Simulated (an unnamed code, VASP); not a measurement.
# Ga2S3: VASP beside the unnamed code, part 2 of 2

Aim: how closely do two programs agree when they are given the same cell, functional and k mesh? The cell is taken from a series of runs on this material, whose earlier steps may have relaxed, scaled, displaced or heated it; both programs get it as it stands.

VASP 6.6.1 and the unnamed code.

So far. Step 2 (VASP: single point, HSE06): The run ends at a pressure of 3.84 GPa, with forces up to 0.085 eV/Å.

## (3) the unnamed code: single point, HSE06

Level of this step: the unnamed code beside VASP: Kohn-Sham DFT, plane waves, HSE06 (unnamed code).

The unnamed code runs on its PAW soft_1 files.

The same cell, functional and mesh now go to the unnamed code, which takes its cutoff from its data sets.

File input.yaml:

```yaml
crystal:
  lattice:
    - [5.386895, -3.101575, 0.0]
    - [5.386895, 3.101575, 0.0]
    - [-3.5249049757, 0.0, 6.0074160114]
  atoms:
    - { symbol: Ga, position: [0.6375703116, 0.4454619339, 0.1241519503] }
    - { symbol: Ga, position: [0.4454619339, 0.6375703116, 0.6241519503] }
    - { symbol: Ga, position: [0.2710287647, 0.1310202948, 0.1174375105] }
    - { symbol: Ga, position: [0.1310202948, 0.2710287647, 0.6174375105] }
    - { symbol: S, position: [0.9099572553, 0.0680769488, 0.984502183] }
    - { symbol: S, position: [0.0680769488, 0.9099572553, 0.484502183] }
    - { symbol: S, position: [0.4441729331, 0.2315380057, 0.5009156327] }
    - { symbol: S, position: [0.2315380057, 0.4441729331, 1.0009156327] }
    - { symbol: S, position: [0.6030508688, 0.7567026833, 0.0058027234] }
    - { symbol: S, position: [0.7567026833, 0.6030508688, 0.5058027234] }
kpoints:
  mp_grid: { grid: [4, 4, 2] }
  band_path:
    path:
      - [0.0, 0.0, 0.0]
      - [-0.36320096, 0.36320096, 0.0]
      - [-0.63679904, -0.36320096, 0.0]
      - [-0.5, -0.5, 0.0]
      - [-0.5, -0.5, 0.5]
      - [-0.72948728, -0.27051272, 0.5]
      - [-0.27051272, 0.27051272, 0.5]
      - [0.0, 0.0, 0.5]
    npoints: 1
hamiltonian:
  xc: hse06
  pseudopotentials: { kind: paw, paw: { folder: soft_1 } }
scf:
  occupations: { method: fixed }
  n_extra_bands: 7
output:
  eigenvalues: true
```

Started as:

```
$ dft run input.yaml --threads 4 --pin off --max-ram 138240MiB --backend cuda --events-out ev --progress --plain --runs-dir out --devices 1 --max-vram 26GiB
```

Numbers of over 12 decimals in the logs are rounded to 6 here.

Log:

```text
scf.n_extra_bands = 7 over 44 filled bands (N_el = 88.0): the run solves 51 bands
GPUs: using 1 of 1 available (devices: 1).
Engine: dft, x86_64-unknown-linux-gnu
Pseudopotentials: kind: paw
Pseudopotential: Ga, paw, valence charge 13, recommended cutoff 420 eV (normal), soft_1/Ga.paw
Pseudopotential: S, paw, valence charge 6, recommended cutoff 420 eV (normal), soft_1/S.paw
Functional definition: HSE06
  parameter a = 0.25
  parameter omega = 0.11/bohr
  exchange = pbe_x - a*pbe_x_sr(omega) + a*exact_x_sr(omega)
  correlation = pbe_c
davidson cushion auto → on  (no smearing: the cushion is to keep the highest requested band from converging to the state above it; pin scf.eigensolver.cushion to override)
device memory: the entry about to start is reckoned to put 4.9 GiB on a device that reports 57.4 GiB free (of which the cap on the GPU budget leaves the run 26.0 GiB)
GPU FFT provider: cuFFT
GPU libraries: cuBLAS 13.8.2, cuFFT 12.4.0, cuSOLVER 12.3.4
Crystal: 10 atoms, lattice volume = 200.742 Å³
Basis set: ecut = 420 eV, 3933 PW (Γ)
Bands: 51, of which v1, the nominal top of the filled ones, is band 44 counted from 1 (43 counted from 0)
Symmetry: 2 space group operations
Space group: Cc (ITA 9), of the structure as read, at distance tolerance 5.9e-5 Å
k-points: 14 of 32 (time reversal used)
Non-local potential: Ga, projectors of the file, l = 0: 2, l = 1: 2, l = 2: 3, l = 3: 1
Non-local potential: S, projectors of the file, l = 0: 2, l = 1: 2, l = 2: 1
PAW form: soft (Blöchl's): semilocal exchange-correlation on the pseudo side does not see the compensation charge
PAW frozen core: Ga, regenerated for the run's functional, and the local potential with it (the file was generated under x = pbe(κ = 0.804, μ = 0.219515), c = pbe(β = 0.066725))
PAW frozen core: S, regenerated for the run's functional, and the local potential with it (the file was generated under x = pbe(κ = 0.804, μ = 0.219515), c = pbe(β = 0.066725))
PAW one-centre angular grid: Ga, 590 points (default); XC on 64 Gauss nodes
PAW one-centre angular grid: S, 110 points (default); XC on 64 Gauss nodes
Initial density: superposition of atomic densities (chi_scale 0.1, normalization cell, long waves kept (reshape's long-wave potential 0.04 eV rms))
Initial wavefunctions: pseudopotential atomic-orbital guess
GPU buffer pool allocated for 97200 grid points (all kernels)
GPU transforms: local potential and band sums: pruned to the plane-wave sphere, on 45×45×48
Functional: x = pbe(κ = 0.804, μ = 0.219515), c = pbe(β = 0.066725), warm-up for x = pbe(κ = 0.804, μ = 0.219515) + 0.25 (exact − pbe) at short range (hse, ω = 0.207870 Å⁻¹), c = pbe(β = 0.066725); HSE06 as pw.x's `hse` composes it (authors' and Libxc's form: `xc: wpbeh`)
SCF iter   1: F=—  HF=-20551.496470 eV  |F-HF|=—  |Δ(HF+E_count)|=         —  Δρ=5.31e-2  dr2=3.58e0  ethr=1.00e-1  ⟨swp⟩=5.0  Hψ=2239  notcnv=0
preconditioner: auto → none  [insulator: Δε(μ)=2.253 eV  Ē_g=13.964 eV  n_scr=52 (ndim 8)  ℏωp=24.6 eV  f_vac=0.000]
SCF iter   2: F=—  HF=-20550.794414 eV  |F-HF|=—  |Δ(HF+E_count)|=   7.02e-1  Δρ=2.02e-2  dr2=4.24e-1  ethr=4.06e-3  ⟨swp⟩=5.1  Hψ=2020  notcnv=0  defer=6
SCF iter   3: F=—  HF=-20550.760318 eV  |F-HF|=—  |Δ(HF+E_count)|=   3.41e-2  Δρ=8.69e-3  dr2=1.82e-1  ethr=4.82e-4  ⟨swp⟩=4.0  Hψ=2210  notcnv=0
iter 4 solved again at ethr=1.15e-5 eV; its pass at ethr=2.06e-4 eV (dr2=1.01e-2 eV) is discarded
SCF iter   4: F=—  HF=-20550.713353 eV  |F-HF|=—  |Δ(HF+E_count)|=   4.70e-2  Δρ=2.04e-3  dr2=1.06e-2  ethr=1.15e-5  ⟨swp⟩=4.0  Hψ=3909  notcnv=0
SCF iter   5: F=—  HF=-20550.711353 eV  |F-HF|=—  |Δ(HF+E_count)|=   2.00e-3  Δρ=6.59e-4  dr2=5.61e-4  ethr=1.15e-5  ⟨swp⟩=3.1  Hψ=1774  notcnv=0
SCF iter   6: F=-20550.711499 eV  HF=-20550.711535 eV  |F-HF|=3.61e-5  |Δ(HF+E_count)|=   1.83e-4  Δρ=2.02e-4  dr2=7.35e-5  ethr=6.37e-7  ⟨swp⟩=4.0  Hψ=2351  notcnv=0
SCF 1 stopped early in 6 iterations: F = -20550.711499 eV  dr2 = 7.35e-5
  greatest PAW one-centre occupation: 0.995 electrons in one spin orbital (limit 2), on the Ga atom at site 1 (counted from 0), in its partial waves of l = 2
device memory: the entry about to start is reckoned to put 5.6 GiB (of the 5.7 GiB reckoned in all, the device holds 0.1 GiB already) on a device that reports 57.2 GiB free (of which the cap on the GPU budget leaves the run 25.9 GiB)
GPU FFT provider: cuFFT
GPU libraries: cuBLAS 13.8.2, cuFFT 12.4.0, cuSOLVER 12.3.4
Initial density: handed on by an earlier stage of this run
Initial wavefunctions: those handed on with the density
GPU buffer pool allocated for 97200 grid points (all kernels)
GPU transforms: local potential and band sums: pruned to the plane-wave sphere, on 45×45×48
Functional: x = pbe(κ = 0.804, μ = 0.219515) + 0.25 (exact − pbe) at short range (hse, ω = 0.207870 Å⁻¹), c = pbe(β = 0.066725); HSE06 as pw.x's `hse` composes it (authors' and Libxc's form: `xc: wpbeh`)
Exchange kernel: α = 0.2500, screened, ω = 0.2079 Å⁻¹, Wigner–Seitz truncation, v(0) = 1036.1643 eV·Å³, q-mesh 4×4×2, nearest image of the exchange supercell L = 13.93 Å, pair-density grid 24×24×30, without the augmentation charges, whose exchange is taken in its separable form by FFT convolution over the k-point mesh (sized by the pseudopotential files, 36×36×45 at the most), smooth part of the exact exchange by density-matrix convolution in up to 4.13 GiB of GPU memory as planned if the GPU has room (build and FFT work areas not counted)
Frozen-core exchange: fock
SCF iter   1: F=—  HF=-20556.496943 eV  |F-HF|=—  |Δ(HF+E_count)|=         —  Δρ=1.30e-2  dr2=1.41e-1  ethr=8.35e-7  ⟨swp⟩=9.1  Hψ=4912  notcnv=0
preconditioner: auto → none  [insulator: Δε(μ)=3.089 eV  Ē_g=16.068 eV  n_scr=52 (ndim 8)  ℏωp=24.6 eV  f_vac=0.012]
SCF iter   2: F=—  HF=-20556.434290 eV  |F-HF|=—  |Δ(HF+E_count)|=   6.27e-2  Δρ=1.80e-3  dr2=1.07e-2  ethr=8.35e-7  ⟨swp⟩=5.0  Hψ=3378  notcnv=0
SCF iter   3: F=—  HF=-20556.471409 eV  |F-HF|=—  |Δ(HF+E_count)|=   3.71e-2  Δρ=2.16e-3  dr2=4.16e-3  ethr=8.35e-7  ⟨swp⟩=5.0  Hψ=3081  notcnv=0
SCF iter   4: F=—  HF=-20556.470749 eV  |F-HF|=—  |Δ(HF+E_count)|=   6.60e-4  Δρ=4.92e-4  dr2=3.50e-4  ethr=8.35e-7  ⟨swp⟩=3.0  Hψ=2282  notcnv=0
SCF iter   5: F=—  HF=-20556.471755 eV  |F-HF|=—  |Δ(HF+E_count)|=   1.01e-3  Δρ=2.89e-4  dr2=1.29e-4  ethr=3.09e-7  ⟨swp⟩=4.6  Hψ=2448  notcnv=0
SCF iter   6: F=-20556.471722 eV  HF=-20556.471727 eV  |F-HF|=5.00e-6  |Δ(HF+E_count)|=   2.81e-5  Δρ=4.46e-5  dr2=1.15e-5  ethr=1.40e-7  ⟨swp⟩=3.0  Hψ=2207  notcnv=0
SCF 2 stopped early in 6 iterations: F = -20556.471722 eV  dr2 = 1.15e-5
  greatest PAW one-centre occupation: 0.995 electrons in one spin orbital (limit 2), on the Ga atom at site 0 (counted from 0), in its partial waves of l = 2
hybrid outer 1: dexx = +4.239e-2 eV, tail = 1.81e-4 eV
GPU FFT provider: cuFFT
GPU libraries: cuBLAS 13.8.2, cuFFT 12.4.0, cuSOLVER 12.3.4
GPU buffer pool allocated for 97200 grid points (all kernels)
GPU transforms: local potential and band sums: pruned to the plane-wave sphere, on 45×45×48
Exchange kernel: α = 0.2500, screened, ω = 0.2079 Å⁻¹, Wigner–Seitz truncation, v(0) = 1036.1643 eV·Å³, q-mesh 4×4×2, nearest image of the exchange supercell L = 13.93 Å, pair-density grid 24×24×30, without the augmentation charges, whose exchange is taken in its separable form by FFT convolution over the k-point mesh (sized by the pseudopotential files, 36×36×45 at the most), smooth part of the exact exchange by density-matrix convolution in up to 4.13 GiB of GPU memory as planned if the GPU has room (build and FFT work areas not counted)
Frozen-core exchange: fock
SCF iter   1: F=—  HF=-20556.470500 eV  |F-HF|=—  |Δ(HF+E_count)|=         —  Δρ=4.63e-5  dr2=7.42e-6  ethr=1.03e-6  ⟨swp⟩=3.1  Hψ=1741  notcnv=0
preconditioner: auto → none  [insulator: Δε(μ)=3.090 eV  Ē_g=15.940 eV  n_scr=52 (ndim 8)  ℏωp=24.6 eV  f_vac=0.014]
iter 2 solved again at ethr=4.79e-10 eV; its pass at ethr=6.66e-9 eV (dr2=4.21e-7 eV) is discarded
SCF iter   2: F=—  HF=-20556.470501 eV  |F-HF|=—  |Δ(HF+E_count)|=   9.36e-7  Δρ=1.80e-5  dr2=1.02e-6  ethr=4.79e-10  ⟨swp⟩=2.7  Hψ=4478  notcnv=0
SCF iter   3: F=—  HF=-20556.470506 eV  |F-HF|=—  |Δ(HF+E_count)|=   5.17e-6  Δρ=1.53e-5  dr2=5.77e-7  ethr=4.79e-10  ⟨swp⟩=6.0  Hψ=2731  notcnv=0  defer=1
SCF iter   4: F=-20556.470506 eV  HF=-20556.470506 eV  |F-HF|=2.68e-8  |Δ(HF+E_count)|=   1.43e-7  Δρ=5.84e-6  dr2=6.19e-8  ethr=4.79e-10  ⟨swp⟩=3.0  Hψ=2099  notcnv=0
SCF 3 converged in 4 iterations: F = -20556.470506 eV  dr2 = 6.19e-8
hybrid outer 2: dexx = +4.791e-6 eV, tail = 2.93e-7 eV, Δε = 2.67e-3 eV (about 1.22e-4 eV left of the loop's levels)
device memory: the entry about to start is reckoned to put 1.4 GiB on a device that reports 57.3 GiB free (of which the cap on the GPU budget leaves the run 26.0 GiB)
NSCF: frozen V_eff on 8 k-points
hybrid SCF converged: 2 outer / 10 inner (+6 warm-up), last move |dexx| = 4.79e-6 eV, tail = 2.93e-7 eV
Stability not checked: this state was not tested for a lower state beside it, because the functional holds exact exchange (a hybrid, or Hartree-Fock), whose exchange loop this test does not read (fock_operator; see scf.lower_state_search)
Free energy (F): -20556.470505 eV
Frozen-core exchange: fock
Harris-Foulkes:  -20556.470505 eV  (|F-HF|=2.68e-8)
Internal energy: -20556.470505 eV  (E = F + TS)
E sigma→0 (E₀):  -20556.470505 eV
Fermi energy:    5.912216 eV
--- Per-component energies (eV) ---
  E_band       = -464.903273
  E_kinetic    = 1080.531352
  E_local      = -7680.204659  (includes V_loc(G=0)·N_el)
  E_nonlocal   = -155.375998
  E_hartree    = 4459.771755
  E_xc         = -633.338990
  E_vxc        = -578.861867  (∫ρ·V_xc dr)
  E_exx        = -261.373273  (= α·E_x^exact, valence–valence)
  E_paw        = -11534.422491  (= ΣΔE_a)
  E_vpaw       = -1527.772630  (= ΣTr[D̂ρ^β])
  E_aug_tail   = -0.000851  (compensation charges beyond the density's cutoff)
  E_ewald      = -5831.946263
  E_core_change = -0.111088  (= ΣΔE_core)
  E_smearing   = -0.000000  (= −TS)
  E_closure    = -0.000000  (closes the sum)
  Σ components = -20556.470505   (vs F -20556.470505, Δ=0.00e0)
--- Band table (eV; the first three rows and the last of 14) ---
  k-point 0: bands = [... 40 lower, 4.8844, 5.3249, 5.4831, 5.9122, 9.0031, 9.5052, 10.2291, 10.5020, ... 3 higher]
  k-point 1: bands = [... 40 lower, 4.8615, 4.8615, 5.3565, 5.3565, 10.1749, 10.1749, 10.3198, 10.3198, ... 3 higher]
  k-point 2: bands = [... 40 lower, 4.2914, 4.7374, 5.1286, 5.8155, 9.6679, 9.7533, 10.2340, 10.5731, ... 3 higher]
  k-point 13: bands = [... 40 lower, 4.2574, 4.2574, 5.1839, 5.1839, 9.4455, 9.4455, 10.5049, 10.5049, ... 3 higher]
```

Elapsed: 39 s, on 1 × NVIDIA H100 80GB HBM3 (shared by up to 3 runs) with 4 threads of AMD EPYC 7R13 (Zen 3), shared host; peak memory 1.4 GiB.

## (4) Side by side

Known differences besides the potentials themselves: exact exchange at q = 0 is treated differently, which shows on coarse meshes; VASP keeps PBE cores, the unnamed code makes them for the functional; fixed occupations in the unnamed code, narrow Gaussian smearing in VASP; the cutoff is 420 eV in the unnamed code and 400 eV in VASP; VASP takes a coarser grid for exact exchange (PRECFOCK = Fast). Total energies have different zeros and are not compared.

Both answers:

```
              quantity  unnamed  VASP  difference
gap on the k mesh (eV)   3.091  3.109      -0.018
```

A gap on the mesh is an upper bound, since the band edges may lie between its points.

## (5) Outcome

| Item | Value |
| --- | --- |
| difference in gap on the k mesh (single point, HSE06) | -0.018 eV |

The difference in gap on the k mesh is -0.018 eV (single point, HSE06), within the 0.08 eV picked in this series as the mark of a large difference. How closely two codes agree says nothing of how well the functional describes the real material.

[Lines on the potential files, build, host, timing and source positions are cut from VASP's logs without a mark.]

[Logs are printed without paths, hosts, clocks, repeated set-up lines and the standing remarks that a program may print on its own settings, such as how far it seeks lower states.]

[Hosts, paths, dates, database ids (printed as entryN), source tags and the programs' standing remarks are cut or masked in the printed files.]

[VASP runs that did not converge can be left out without a line of their own.]
